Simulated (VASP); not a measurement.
**Zn2CuNi under changes of volume**

One of the cells (12.293 Å³/atom); the others are scaled copies at fixed shape and fractional positions:

```
Zn Cu Ni
1.0
     2.77413    0.00000    0.00000
     0.00000    2.77413    0.00000
     0.00000    0.00000    6.38966
Zn Cu Ni
2 1 1
Cartesian
  1.3871 1.3871 4.7370
  1.3871 1.3871 1.6526
  0.0000 0.0000 0.0000
  0.0000 0.0000 3.1948
```

The cell comes from a database or a generator and needn't be the stable form of this composition.

```yaml
Program: VASP 6.6.1
Functional: PBE
Potentials_or_basis: VASP PAW PBE potentials, release 64 (Zn, Cu, Ni)
Cutoff: 520 eV
k_mesh: 10 × 10 × 4
Occupations: fermi-dirac, width 0.05 eV
Spin: collinear spin, ferromagnetic start
Starting_moments: "[0.0, 0.0, 0.6, 1.0] μB"
```

```tsv
volume (Å³/atom)	energy over the lowest point (meV/atom)	pressure (GPa)	largest force (eV/Å)
11.329	64.70	18.0	0.175
11.570	40.87	13.8	0.134
11.811	23.11	9.9	0.097
12.293	?	?	?
12.534	0.00	0.8	0.005
12.775	0.62	-1.6	0.021
```

Problem. What does the run at 12.293 Å³/atom give?

Solution. Energy over the lowest point 3.22 meV/atom; pressure 3.5 GPa; largest force 0.034 eV/Å.

Worked out: A Birch-Murnaghan fit of order 3 (a polynomial in V^(-2/3)) to the other rows has its minimum at 12.61 Å³/atom with B0 = V·E''(V) = 129 GPa and B' = 4.9 at fixed shape and positions, which overstates the stiffness. It gives 3.22 meV/atom at 12.293 Å³/atom, against the run's 3.22, and -dE/dV = 3.5 GPa, against 3.5.

Energies are extrapolated to zero smearing.

Timing: 6 timed runs behind this (PBE equation of state; inputs of 4 atoms) took 2.8 to 3.3 min of wall time each (median 3 min), on one MPI rank of Intel Xeon Platinum 8488C (Sapphire Rapids). Launch command: `mpirun -np 1 vasp_std > vasp.out`. The hosts were shared with other jobs, which can slow a run.
